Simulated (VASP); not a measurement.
# LiMg (P4/mmm) in VASP: relaxation of cell and atoms with r2SCAN

Aim: the relaxation of cell and atoms of LiMg with r2SCAN.

Program: VASP 6.6.1. These are calculated values, not measurements. Logs are shortened: lines on timing, memory, paths and dates and some standing lists are left out, and cuts for length are marked.

### 1 The cell of the first run

Symmetry: P4/mmm, No. 123, tetragonal system. The conventional cell has a = 3.378 Å, b = 3.378 Å, c = 3.553 Å, α = 90.00°, β = 90.00°, γ = 90.00°. Within 3.9 Å of Li (site symmetry 4/mmm) lie 8 Mg at 2.98 Å and 6 Li at 3.38 to 3.55 Å. Within 3.9 Å of Mg (site symmetry 4/mmm) lie 8 Li at 2.98 Å and 6 Mg at 3.38 to 3.55 Å.

### 2 Relaxation of cell and atoms, r2SCAN

Input file POSCAR:

```
LiMg
1.0
    3.3781850000      0.0000000000      0.0000000000
    0.0000000000      3.3781850000      0.0000000000
    0.0000000000      0.0000000000      3.5526100000
Li Mg
1 1
Direct
    0.0000000000      0.0000000000      0.0000000000
    0.5000000000      0.5000000000      0.5000000000
```

Input file INCAR.step1:

```
SYSTEM = LiMg
ALGO     = Normal         ! electronic algorithm
EDIFF    = 1E-4           ! SCF threshold, eV
ENCUT    = 600            ! plane-wave cutoff, eV
GGA      = PE             ! functional
ISMEAR   = 0              ! smearing method
LASPH    = .True.         ! aspherical terms in the spheres
LCHARG   = .False.        ! write CHGCAR
LREAL    = .False.        ! projectors in reciprocal space
LWAVE    = .True.         ! write WAVECAR
NELM     = 100            ! most SCF steps
PREC     = Accurate       ! precision mode
SIGMA    = 0.1            ! smearing width, eV
```

Input file INCAR.step2:

```
SYSTEM = LiMg
ALGO     = Normal         ! electronic algorithm
EDIFF    = 1E-7           ! SCF threshold, eV
EDIFFG   = -0.005         ! ionic threshold
ENCUT    = 600            ! plane-wave cutoff, eV
IBRION   = 2              ! ionic algorithm
ISIF     = 3              ! what is computed and relaxed
ISMEAR   = 0              ! smearing method
ISTART   = 1            
LASPH    = .True.         ! aspherical terms in the spheres
LCHARG   = .False.        ! write CHGCAR
LMIXTAU  = .True.       
LREAL    = .False.        ! projectors in reciprocal space
LWAVE    = .False.        ! write WAVECAR
METAGGA  = R2SCAN         ! meta-GGA
NELM     = 100            ! most SCF steps
NSW      = 100            ! ionic steps
PREC     = Accurate       ! precision mode
SIGMA    = 0.1            ! smearing width, eV
```

Input file KPOINTS:

```
k-points
0
Gamma
  12 12 12
  0 0 0
```

Potentials or basis: VASP PAW PBE potentials, release 64 (Li_sv, Mg).

On the command line:

```bash
cat potpaw_PBE.64/Li_sv/POTCAR potpaw_PBE.64/Mg/POTCAR > POTCAR
cp INCAR.step1 INCAR
mpirun -np 1 vasp_std > vasp.out
cp INCAR.step2 INCAR
mpirun -np 1 vasp_std > vasp.out
```

OUTCAR:

```text
SYSTEM = LiMg
   EDIFF = 1E-7
   EDIFFG = -0.005
   ENCUT = 600
   IBRION = 2
   ISIF = 3
   ISMEAR = 0
   ISTART = 1
   LASPH = .True.
   LREAL = .False.
   METAGGA = R2SCAN
   NELM = 100
   NSW = 100
   PREC = Accurate

 ion  position               nearest neighbor table
   1  0.000  0.000  0.000-   2 2.98   2 2.98   2 2.98   2 2.98   2 2.98   2 2.98   2 2.98   2 2.98

   2  0.500  0.500  0.500-   1 2.98   1 2.98   1 2.98   1 2.98   1 2.98   1 2.98   1 2.98   1 2.98

  LATTYP: Found a simple tetragonal cell.
 ALAT       =     3.3781850000
 C/A-ratio  =     1.0516327555

  Lattice vectors:

 A1 = (   3.3781850000,   0.0000000000,   0.0000000000)
 A2 = (   0.0000000000,   3.3781850000,   0.0000000000)
 A3 = (   0.0000000000,   0.0000000000,   3.5526100000)

Analysis of symmetry for initial positions (statically):
=====================================================================
 Subroutine PRICEL returns:
 Original cell was already a primitive cell.

 Routine SETGRP: Setting up the symmetry group for a
 simple tetragonal supercell.

 Subroutine GETGRP returns: Found 16 space group operations
 (whereof 16 operations were pure point group operations)
 out of a pool of 16 trial point group operations.

The static configuration has the point symmetry D_4h.

Analysis of symmetry for dynamics (positions and initial velocities):
=====================================================================
 Subroutine PRICEL returns:
 Original cell was already a primitive cell.

 Routine SETGRP: Setting up the symmetry group for a
 simple tetragonal supercell.

 Subroutine GETGRP returns: Found 16 space group operations
 (whereof 16 operations were pure point group operations)
 out of a pool of 16 trial point group operations.

The dynamic configuration has the point symmetry D_4h.

 Subroutine INISYM returns: Found 16 space group operations
 (whereof 16 operations are pure point group operations),
 and found     1 'primitive' translations

----------------------------------------------------------------------------------------

                                     Primitive cell

  volume of cell :      40.5429

  direct lattice vectors                    reciprocal lattice vectors
     3.378185000  0.000000000  0.000000000     0.296016944  0.000000000  0.000000000
     0.000000000  3.378185000  0.000000000     0.000000000  0.296016944  0.000000000
     0.000000000  0.000000000  3.552610000     0.000000000  0.000000000  0.281483191

  length of vectors
     3.378185000  3.378185000  3.552610000     0.296016944  0.296016944  0.281483191

  position of ions in fractional coordinates (direct lattice)
     0.000000000  0.000000000  0.000000000
     0.500000000  0.500000000  0.500000000

  ion indices of the primitive-cell ions
   primitive index   ion index
                 1           1
                 2           2

----------------------------------------------------------------------------------------

 KPOINTS: k-points

Automatic generation of k-mesh.
 Grid dimensions read from file:
 generate k-points for:   12   12   12

 Generating k-lattice:

  Cartesian coordinates                     Fractional coordinates (reciprocal lattice)
     0.024668079  0.000000000  0.000000000     0.083333333  0.000000000  0.000000000
     0.000000000  0.024668079  0.000000000     0.000000000  0.083333333  0.000000000
     0.000000000  0.000000000  0.023456933     0.000000000  0.000000000  0.083333333

  Length of vectors
     0.024668079  0.024668079  0.023456933

  Shift w.r.t. Gamma in fractional coordinates (k-lattice)
     0.000000000  0.000000000  0.000000000

 Subroutine IBZKPT returns following result:
 ===========================================

 Found    196 irreducible k-points:

 Following reciprocal coordinates:
            Coordinates               Weight
  0.000000  0.000000  0.000000      1.000000
  0.083333  0.000000  0.000000      4.000000
  0.166667  0.000000  0.000000      4.000000
  0.250000  0.000000  0.000000      4.000000
  0.333333  0.000000  0.000000      4.000000
  0.416667  0.000000  0.000000      4.000000
[... 16 lines left out ...]
  0.333333  0.333333  0.000000      4.000000
  0.416667  0.333333  0.000000      8.000000
 [... further k-points ...]
   k-points           NKPTS =    196   k-points in BZ     NKDIM =    196   number of bands    NBANDS=      6
   number of dos      NEDOS =    301   number of ions     NIONS =      2
   total plane-waves  NPLWV =  21952
   dimension x,y,z NGX =    28 NGY =   28 NGZ =   28
   dimension x,y,z NGXF=    56 NGYF=   56 NGZF=   56
   ions per type =               1   1
   NGX,Y,Z   is equivalent  to a cutoff of  13.78, 13.78, 13.10 a.u.
   NGXF,Y,Z  is equivalent  to a cutoff of  27.56, 27.56, 26.21 a.u.
 SYSTEM =  LiMg
   PREC   = accura    normal or accurate (medium, high low for compatibility)
   ISTART =      1    job   : 0-new  1-cont  2-samecut
   ICHARG =      0    charge: 1-file 2-atom 10-const
   ISPIN  =      1    spin polarized calculation?
   LNONCOLLINEAR =      F non collinear calculations
   LSORBIT =      F    spin-orbit coupling
   LASPH  =      T    aspherical Exc in radial PAW
   ENCUT  =  600.0 eV  44.10 Ry    6.64 a.u.   6.75  6.75  7.10*2*pi/ulx,y,z
   NELM   =    100;   NELMIN=  2; NELMDL=  0     # of ELM steps
   EDIFF  = 0.1E-06   stopping-criterion for ELM
   LREAL  =      F    real-space projection
   EDIFFG = -.5E-02   stopping-criterion for IOM
   NSW    =    100    number of steps for IOM
   IBRION =      2    ionic relax: 0-MD 1-quasi-New 2-CG
   NFREE  =      1    steps in history (QN), initial steepest desc. (CG)
   ISIF   =      3    stress and relaxation
   ISYM   =      2    0-nonsym 1-usesym 2-fastsym
   POTIM  = 0.5000    time-step for ionic-motion
   TEBEG  =    0.0;   TEEND  =   0.0 temperature during run
   PSTRESS=    0.0 pullay stress
   NELECT =       5.0000    total number of electrons
   NUPDOWN=      -1.0000    fix difference up-down
   EMIN   =  10.00;   EMAX   =-10.00  energy-range for DOS
   EFERMI =   0.00;   METHOD = LEGACY
   ISMEAR =     0;   SIGMA  =   0.10  broadening in eV -4-tet -1-fermi 0-gaus
   EFERMI_NEDOS =   21; number of points for ismear=-14 and -15
   IALGO  =     38    algorithm
   IMIX   =      4    mixing-type and parameters
     AMIX     =   0.40;   BMIX     =  1.00
     AMIX_MAG =   1.60;   BMIX_MAG =  1.00
  volume/ion in A,a.u.               =      20.27       136.80
  Fermi-wavevector in a.u.,A,eV,Ry     =   0.814879  1.539899  9.034657  0.664029
  Thomas-Fermi vector in A             =   1.924866
   LORBIT       =      0    0 simple, 1 ext, 2 COOP (PROOUT), +10 PAW based schemes
   METAGGA = R2SCAN    functional components
   LHFCALC =     F    Hartree Fock is set to
   AEXX    =    0.0000 exact exchange contribution
   IVDW    =     0    specifies the selected vdW correction
   LEPSILON=     F    determine dielectric tensor
   LRPA    =     F    only Hartree local field effects (RPA)
 conjugate gradient relaxation of ions
 non-spin polarized calculation
 Gauss-broadening in eV      SIGMA  =   0.10
  energy-cutoff  :      600.00
  volume of cell :       40.54
 maximum number of plane-waves:      1376
 NGX is ok and might be reduce to    28
   NGX = 13   NGY = 13   NGZ = 15

--------------------------------------- Ionic step        1  -------------------------------------------

 number of electron       4.9999999 magnetization

 Free energy of the ion-electron system (eV)
  ---------------------------------------------------
  ext. energy  EPLUGINS =         0.00000000
  ---------------------------------------------------
  free energy    TOTEN  =        -6.64582310 eV

  energy without entropy =       -6.64166554  energy(sigma->0) =       -6.64374432

------------------------ aborting loop because EDIFF is reached ----------------------------------------

  FORCE on cell =-STRESS in cart. coord.  units (eV):
  Direction    XX          YY          ZZ          XY          YZ          ZX
  --------------------------------------------------------------------------------------
  -------------------------------------------------------------------------------------
  Total       -0.0618153     -0.0618153     -0.2138062      0.0000000      0.0000000      0.0000000
  in kB       -2.4428234     -2.4428234     -8.4492177      0.0000000      0.0000000      0.0000000
  external PRESSURE =      -4.4449548 kB  Pullay stress =       0.0000000 kB
[... 89 lines left out ...]
  FREE ENERGIE OF THE ION-ELECTRON SYSTEM (eV)
  ---------------------------------------------------
  free  energy   TOTEN  =        -6.6467077881 eV

  energy  without entropy=       -6.6424090939  energy(sigma->0) =       -6.64455844

[... ionic steps 4 to 7 ...]

--------------------------------------- Ionic step        8  -------------------------------------------

 number of electron       4.9999999 magnetization

------------------------ aborting loop because EDIFF is reached ----------------------------------------

  FORCE on cell =-STRESS in cart. coord.  units (eV):
  Direction    XX          YY          ZZ          XY          YZ          ZX
  --------------------------------------------------------------------------------------
  -------------------------------------------------------------------------------------
  Total       -0.0203888     -0.0203888     -0.0575676      0.0000000      0.0000000     -0.0000000
  in kB       -0.8123221     -0.8123221     -2.2935893      0.0000000      0.0000000     -0.0000000
  external PRESSURE =      -1.3060778 kB  Pullay stress =       0.0000000 kB
[... 57 lines left out ...]
  energy  without entropy=       -6.6455473013  energy(sigma->0) =       -6.64711750

--------------------------------------- Ionic step       10  -------------------------------------------

 number of electron       4.9999997 magnetization

 Free energy of the ion-electron system (eV)
  ---------------------------------------------------
  ext. energy  EPLUGINS =         0.00000000
  ---------------------------------------------------
  free energy    TOTEN  =        -6.64871670 eV

  energy without entropy =       -6.64560360  energy(sigma->0) =       -6.64716015

 E-fermi :   1.8033     XC(G=0):  -8.5810

 val. band max:        1.7662583255   @ k =   0.3333   0.3333   0.5000
 cond. band min:       1.8790182104   @ k =   0.3333   0.3333   0.0000
 fundamental gap:      0.1127598849
 Fermi energy:         1.8032821861

 k-point     1 :       0.0000    0.0000    0.0000
  band No.  band energies     occupation
      1     -45.7627      2.00000
      2      -4.1359      2.00000
      3       7.3294      0.00000
      4       7.3294      0.00000
      5       7.4249      0.00000
      6       8.0566      0.00000

 k-point     2 :       0.0833    0.0000    0.0000
  band No.  band energies     occupation
      1     -45.7626      2.00000
      2      -4.0522      2.00000
      3       5.8918      0.00000
      4       7.4150      0.00000
      5       7.5103      0.00000
      6       8.1371      0.00000
[... 190 lines left out ...]
 k-point    24 :       0.4167    0.3333    0.0000
  band No.  band energies     occupation
      1     -45.7594      2.00000
      2      -0.7760      2.00000
      3       1.2064      2.00000
      4       3.9475      0.00000
      5       5.9562      0.00000
      6      10.9003      0.00000

 [... further k-points ...]
[... 5 lines left out ...]
  --------------------------------------------------------------------------------------
  -------------------------------------------------------------------------------------
  Total       -0.0070643     -0.0070643     -0.0016557      0.0000000     -0.0000000      0.0000000
  in kB       -0.2827611     -0.2827611     -0.0662713      0.0000000     -0.0000000      0.0000000
  external PRESSURE =      -0.2105978 kB  Pullay stress =       0.0000000 kB
[... 17 lines left out ...]
  FREE ENERGIE OF THE ION-ELECTRON SYSTEM (eV)
  ---------------------------------------------------
  free  energy   TOTEN  =        -6.6487167005 eV

  energy  without entropy=       -6.6456035973  energy(sigma->0) =       -6.64716015

 reached required accuracy - stopping structural energy minimisation
```

It took 14 min on 1 thread of AMD EPYC 9R45 (Zen 5), shared host; peak memory 0.19 GiB.

What came out:

* Free energy: -6.6487 eV
* Relaxed volume: 20.01 Å³/atom
* Relaxed cell: a = 3.425 Å, b = 3.425 Å, c = 3.412 Å, α = 90.00°, β = 90.00°, γ = 90.00°
* Space group after relaxing (to 0.1 Å): Pm-3m (No. 221)
* Energy gained by relaxing: 1.4 meV/atom
* Ionic steps: 10
* Pressure after relaxing: 0.0 GPa
* Band gap on the k mesh: zero (an odd number of electrons rules out a gap without spin polarisation)

Step by step:
```
step  energy change (eV)  largest force (eV/Å)  pressure (GPa)  volume (Å³)
   1              0.0000                0.0000           -0.44        40.54
   2             -0.0007                0.0000           -0.20        40.21
   3             -0.0009                0.0000            0.06        39.84
   4             -0.0009                0.0000            0.09        39.79
   5             -0.0011                0.0000            0.07        39.83
   6             -0.0014                0.0000            0.04        39.89
   7             -0.0020                0.0000           -0.05        40.00
   8             -0.0028                0.0000           -0.13        40.21
   9             -0.0029                0.0000           -0.14        40.27
  10             -0.0029                0.0000           -0.02        40.03
```

Final structure:
```yaml
crystal:
  lattice:
    - [3.42488, 0.00000, 0.00000]
    - [0.00000, 3.42488, 0.00000]
    - [0.00000, 0.00000, 3.41249]
  atoms:
    - { symbol: Li, position: [0.00000, 0.00000, 0.00000] }
    - { symbol: Mg, position: [0.50000, 0.50000, 0.50000] }
```

Levels at points of the mesh, in eV from the Fermi level:
```tsv
k point	band 1	band 2	band 3	band 4	band 5	band 6
(0.00, 0.00, 0.00)	-47.57	-5.94	5.53	5.53	5.62	6.25
(0.50, 0.00, 0.00)	-47.56	-3.49	-2.18	8.14	8.22	9.36
(0.50, 0.50, 0.00)	-47.56	-0.65	-0.65	0.49	2.30	11.07
(0.00, 0.00, 0.50)	-47.56	-3.47	-2.17	8.15	8.15	8.84
(0.50, 0.00, 0.50)	-47.56	-0.63	-0.62	0.53	2.32	11.01
(0.50, 0.50, 0.50)	-47.56	2.48	2.48	2.48	2.79	2.79
```

Caveat: the cutoff is under 1.25 times the usual one of these potentials, so pressure, stress and relaxed cells hold a basis-set (Pulay) error; the PAW data sets were made with another functional, which shifts forces and pressure a little.

The gap in the log of VASP goes by the Fermi energy; the results here count the filled bands.